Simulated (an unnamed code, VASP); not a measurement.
# Cross-check of TiNi between VASP and the unnamed code, part 2 of 2

Aim: how closely do two programs agree when they are given the same cell, functional and k mesh? The cell is taken from a series of runs on this material, whose earlier steps may have relaxed, scaled, displaced or heated it; both programs get it as it stands.

VASP 6.6.1 and the unnamed code.

So far: The structure; VASP: relaxation of cell and atoms, PBEsol.

## 3. The unnamed code: relaxation of cell and atoms, PBEsol

Level of this step: the unnamed code beside VASP: Kohn-Sham DFT, plane waves, PBEsol (unnamed code).

The unnamed code runs on its default PAW (the set named soft_2) files.

The same cell, functional, mesh and smearing now go to the unnamed code, which takes its cutoff from its data sets.

input.yaml reads:

```yaml
crystal:
  lattice:
    - [-2.9696097514, 2.9696097514, 0.0]
    - [-2.9696097514, -2.9696097514, -2.9696097514]
    - [-2.9696097514, -2.9696097514, 2.9696097514]
  atoms:
    - { symbol: Ti, position: [0.5, 0.2422619865, 0.7422619865] }
    - { symbol: Ti, position: [0.0, 0.0077380135, 0.5077380135] }
    - { symbol: Ti, position: [0.5, 0.7577380135, 0.2577380135] }
    - { symbol: Ti, position: [0.0, 0.4922619865, -0.0077380135] }
    - { symbol: Ni, position: [0.0, -0.0235721209, 0.0235721209] }
    - { symbol: Ni, position: [0.5, 0.7264278791, 0.7735721209] }
    - { symbol: Ni, position: [0.0, 0.5235721209, 0.4764278791] }
    - { symbol: Ni, position: [0.5, 0.2735721209, 0.2264278791] }
kpoints:
  mp_grid: { grid: [8, 8, 8] }
hamiltonian:
  xc: pbesol
scf:
  occupations: { method: methfessel_paxton, width: 0.15 }
output:
  forces: true
  stress: true
  eigenvalues: true
relax:
  adjacent_minimum: "off"
  f_tol: 0.002
  max_steps: 120
  cell: { stress_tol: 0.03 }
```

Started as:

```sh
$ dft run input.yaml --threads 4 --pin off --max-ram 7168MiB --backend cpu --events-out ev --progress --plain --runs-dir out
```

Numbers of over 12 decimals in the logs are rounded to 6 here.

The program printed:

```text
Engine: dft, aarch64-unknown-linux-gnu
Pseudopotentials: kind: paw
Pseudopotential: Ti, paw, valence charge 12, recommended cutoff 420 eV (normal), Ti.paw
Pseudopotential: Ni, paw, valence charge 18, recommended cutoff 420 eV (normal), Ni.paw
Functional definition: PBEsol
  exchange = pbesol_x
  correlation = pbesol_c
Crystal: 8 atoms, lattice volume = 104.751 Å³
Basis set: ecut = 420 eV, 2045 PW (Γ), exchange–correlation on 60×72×72 points (8 copies of the dense FFT grid, shifted against one another)
Bands: 72, of which v1, the nominal top of the filled ones, is band 60 counted from 1 (59 counted from 0)
Symmetry: 8 space group operations
Space group: Cmcm (ITA 63), of the structure as read, at distance tolerance 4.7e-5 Å
k-points: 105 of 512
Non-local potential: Ti, projectors of the file, l = 0: 3, l = 1: 2, l = 2: 3, l = 3: 1
Non-local potential: Ni, projectors of the file, l = 0: 3, l = 1: 2, l = 2: 3, l = 3: 1
PAW form: soft (Blöchl's): semilocal exchange-correlation on the pseudo side does not see the compensation charge
PAW frozen core: Ti, regenerated for the run's functional, and the local potential with it (the file was generated under x = pbe(κ = 0.804, μ = 0.219515), c = pbe(β = 0.066725))
PAW frozen core: Ni, regenerated for the run's functional, and the local potential with it (the file was generated under x = pbe(κ = 0.804, μ = 0.219515), c = pbe(β = 0.066725))
PAW one-centre angular grid: Ti, 590 points (default); XC on 64 Gauss nodes
PAW one-centre angular grid: Ni, 590 points (default); XC on 64 Gauss nodes
Initial density: superposition of atomic densities (neutral atoms: chi_scale 0, normalization atom), corrected by the library's trained network
Initial wavefunctions: pseudopotential atomic-orbital guess
Functional: x = pbesol(κ = 0.804, μ = 0.123457), c = pbesol(β = 0.046)
SCF iter   1: F=—  HF=-33118.501740 eV  |F-HF|=—  |Δ(HF+E_count)|=         —  Δρ=2.70e-2  dr2=4.87e-1  ethr=1.77e-3  ⟨swp⟩=4.2  Hψ=22603  notcnv=0
preconditioner: auto → Kerker (q_TF=auto, 2.791 Å⁻¹)  [metal: Δε(μ)=0.002 eV  Ē_g=3.731 eV  σ=0.150 eV  W_gap=0.01  n_scr=34 (ndim 8)  ℏωp=27.2 eV  f_vac=0.000  D(μ)=9.98/eV (n_scr^D=122)]
SCF iter   2: F=—  HF=-33118.450449 eV  |F-HF|=—  |Δ(HF+E_count)|=   5.13e-2  S|Δr|=    0.00e0  Δρ=4.59e-3  dr2=1.66e-2  ethr=4.06e-4  ⟨swp⟩=2.6  Hψ=12807  notcnv=0  defer=255
SCF iter   3: F=—  HF=-33118.448241 eV  |F-HF|=—  |Δ(HF+E_count)|=   2.21e-3  S|Δr|=    0.00e0  Δρ=1.73e-3  dr2=2.61e-3  ethr=1.38e-5  ⟨swp⟩=1.7  Hψ=7990  notcnv=0  defer=255
SCF iter   4: F=—  HF=-33118.447926 eV  |F-HF|=—  |Δ(HF+E_count)|=   3.15e-4  S|Δr|=    0.00e0  Δρ=2.97e-4  dr2=3.35e-5  ethr=2.17e-6  ⟨swp⟩=2.0  Hψ=10990  notcnv=0  defer=255
SCF iter   5: F=—  HF=-33118.447921 eV  |F-HF|=—  |Δ(HF+E_count)|=   5.56e-6  S|Δr|=    0.00e0  Δρ=6.23e-5  dr2=2.20e-6  ethr=2.79e-8  ⟨swp⟩=2.0  Hψ=12888  notcnv=0  defer=255
SCF iter   6: F=—  HF=-33118.447920 eV  |F-HF|=—  |Δ(HF+E_count)|=   1.99e-7  S|Δr|=    0.00e0  Δρ=2.37e-5  dr2=4.72e-7  ethr=1.83e-9  ⟨swp⟩=2.1  Hψ=10549  notcnv=0  defer=255
SCF iter   7: F=-33118.447920 eV  HF=-33118.447920 eV  |F-HF|=1.59e-8  |Δ(HF+E_count)|=   2.72e-9  S|Δr|=    0.00e0  Δρ=4.87e-6  dr2=1.94e-8  ethr=8.33e-11  ⟨swp⟩=7.7  Hψ=30722  notcnv=0
SCF 1 converged in 7 iterations: F = -33118.447920 eV  dr2 = 1.94e-8
  greatest PAW one-centre occupation: 1.001 electrons in one spin orbital (limit 2), on the Ni atom at site 6 (counted from 0), in its partial waves of l = 1
relax step   1: F+E_penalty+E_count = -33118.44792029 eV  Δ(F+E_penalty+E_count) = +0.000e0 eV  max|allowed force component| = 7.008e-2 eV/Å  Δτ_max = 0.0000 Å  P = +0.329 GPa  Ω = 104.751 Å³  (7 SCF iters, dr2 threshold 1.00e-7 eV, accepted)
[...]
relax step  10: F+E_penalty+E_count = -33118.60003141 eV  Δ(F+E_penalty+E_count) = -2.320e-5 eV  max|allowed force component| = 1.152e-4 eV/Å  Δτ_max = 0.0004 Å  P = -0.001 GPa  Ω = 104.493 Å³  energy of the carried Pulay correction = -6.052e-6 eV  (5 SCF iters, dr2 threshold 3.85e-8 eV, accepted)
[...]
relax step  11: F+E_penalty+E_count = -33118.60004001 eV  Δ(F+E_penalty+E_count) = -8.593e-6 eV  max|allowed force component| = 9.982e-5 eV/Å  Δτ_max = 0.0000 Å  P = -0.001 GPa  Ω = 104.493 Å³  stress off target by 4.23e-3 GPa  SCF on the basis re-selected at this cell (its energy is not comparable with the rows above)  (5 SCF iters)
basis re-selected at this cell: Δ(F+E_penalty+E_count) = -8.593e-6 eV, ΔP = -0.000 GPa vs the last step (what re-selecting the basis moved, of the pressure what is left beyond the Pulay correction that the steps carried, after the strain that the cell walked since its last selection, with what the two solves' SCF thresholds leave and, on support functions, any second-order correction that the steps lacked; it is no m [...]
SCF converged after 5 iterations
Stability not checked: this state was not tested for a lower state beside it, because cold or Methfessel-Paxton smearing, or corrected tetrahedra, fill the levels in a way that the test cannot read (fill_not_monotonic; see scf.lower_state_search)
Free energy (F): -33118.600040 eV
Harris-Foulkes:  -33118.600040 eV  (|F-HF|=2.91e-11)
Internal energy: -33118.601354 eV  (E = F + TS)
E sigma→0 (E₀):  -33118.600369 eV
Entropy (-TS):   0.001314 eV (0.164 meV/atom)
Fermi energy:    16.613400 eV
Step filling:    the computed levels leave a gap of 0.0003 eV = 0.0 smearing widths at the electron count; against every level under it full and every level over it empty, smearing changes F+E_penalty+E_count by +0.386 meV and its σ→0 estimate by +0.057 meV
--- Per-component energies (eV) ---
  E_band       = -1749.253323
  E_kinetic    = 2230.915376
  E_local      = -18283.103809  (includes V_loc(G=0)·N_el)
  E_nonlocal   = 2569.317220
  E_hartree    = 7714.145747
  E_xc         = -730.985092
  E_vxc        = -931.667344  (∫ρ·V_xc dr)
  E_paw        = -10462.026414  (= ΣΔE_a)
  E_vpaw       = -2763.008488  (= ΣTr[D̂ρ^β])
  E_aug_tail   = 0.002478  (compensation charges beyond the density's cutoff)
  E_ewald      = -16158.213553
  E_core_change = 1.346693  (= ΣΔE_core)
  E_smearing   = 0.001314  (= −TS)
  E_closure    = 0.000000  (closes the sum)
  Σ components = -33118.600040   (vs F -33118.600040, Δ=0.00e0)
--- Forces (eV/Å), atoms counted from 1 ---
  atom   1  Ti    -0.00009982    -0.00009982     0.00000000
  atom   2  Ti     0.00009982     0.00009982     0.00000000
  atom   3  Ti     0.00007028     0.00007028     0.00000000
  atom   4  Ti    -0.00007028    -0.00007028     0.00000000
  atom   5  Ni    -0.00004620    -0.00004620     0.00000584
  atom   6  Ni     0.00004620     0.00004620     0.00000584
  atom   7  Ni    -0.00004620    -0.00004620    -0.00000584
  atom   8  Ni     0.00004620     0.00004620    -0.00000584
  max |Σ_I F_I| component: 3.47e-18 eV/Å
--- Stress (GPa, compression-positive) ---
       -0.003297       0.000544       0.000000
        0.000544      -0.003297       0.000000
        0.000000       0.000000       0.004227
  P = ⅓ Tr σ = -0.0008 GPa (-0.008 kbar)
--- Band table (eV; the first three rows and the last of 105) ---
  k-point 0: bands = [... 56 lower, 15.4412, 16.0292, 16.7583, 16.8324, 17.0631, 17.2428, 17.2730, 17.4075, ... 8 higher]
  k-point 1: bands = [... 56 lower, 15.7486, 16.0414, 16.6669, 16.8244, 16.9528, 17.1275, 17.1505, 17.3037, ... 8 higher]
  k-point 2: bands = [... 56 lower, 15.9546, 16.2379, 16.5295, 16.6040, 16.7388, 16.8032, 17.1077, 17.2477, ... 8 higher]
  k-point 104: bands = [... 56 lower, 15.2146, 15.2146, 16.1858, 16.1858, 16.2752, 16.2752, 16.9339, 16.9339, ... 8 higher]
--- Relaxed structure (9 steps of the walk, 8 accepted, 2 SCFs on fresh bases) ---
  F+E_penalty+E_count = -33118.60004001 eV   max|allowed force component| = 9.982e-5 eV/Å   (the final SCF, on the basis selected at the relaxed cell)
  cell:  # Å, volume = 104.4930 Å³
    - [-2.925923, 2.925923, 0.0]
    - [-2.857184, -2.857184, -3.124827]
    - [-2.857184, -2.857184, 3.124827]
  atoms:
    - { symbol: Ti, position: [0.500000, 0.235801, 0.735801] }
    - { symbol: Ti, position: [0.0, 0.014199, 0.514199] }
    - { symbol: Ti, position: [0.500000, 0.771428, 0.271428] }
    - { symbol: Ti, position: [0.0, 0.478572, -0.021428] }
    - { symbol: Ni, position: [0.0, -0.045224, 0.025806] }
    - { symbol: Ni, position: [0.500000, 0.724194, 0.795224] }
    - { symbol: Ni, position: [0.0, 0.525806, 0.454776] }
    - { symbol: Ni, position: [0.5, 0.295224, 0.224194] }
```

Run time: 2.3 min. Hardware: 4 threads of Arm Neoverse V2, shared host; peak memory 0.93 GiB.

The column dr2 measures how far the density is from self-consistency, as an energy; F and HF (Harris–Foulkes) agree once it is small.

## 4. Differences

Known differences besides the potentials themselves: the data sets hold 120 valence electrons in the unnamed code (on its default PAW (the set named soft_2) files) and 88 in VASP; the cutoff is 420 eV in the unnamed code and 600 eV in VASP; the unnamed code makes its cores anew for this functional, VASP keeps those of its PBE data sets; the unnamed code adds a Pulay correction to the stress that steers its cell, VASP none. Total energies have different zeros and are not compared.

Compared:

```
                                         quantity  unnamed   VASP  difference
                                      volume (Å³)  104.49  104.36     +0.13 %
edge a after relaxation, in the typed setting (Å)   4.138   4.135     +0.06 %
edge b after relaxation, in the typed setting (Å)   5.108   5.106     +0.04 %
```

## 5. Summary of results

| Quantity | Value |
| --- | --- |
| difference in volume (relaxation of cell and atoms, PBEsol) | 0.13 % |

**Reading.** The difference in volume is 0.13 % (relaxation of cell and atoms, PBEsol), within the 1.2 % picked in this series as the mark of a large difference, as far as the stopping tolerances let one tell. The data sets hold unlike numbers of valence electrons (120 in the unnamed code and 88 in VASP), so part of the differences may come from the potentials. How closely two codes agree says nothing of how well the functional describes the real material.

[Lines on the potential files, build, host, timing and source positions are cut from VASP's logs without a mark.]

[Logs are printed without paths, hosts, clocks, repeated set-up lines and the standing remarks that a program may print on its own settings, such as how far it seeks lower states.]

[Hosts, paths, dates, database ids (printed as entryN), source tags and the programs' standing remarks are cut or masked in the printed files.]

[VASP runs that did not converge can be left out without a line of their own.]
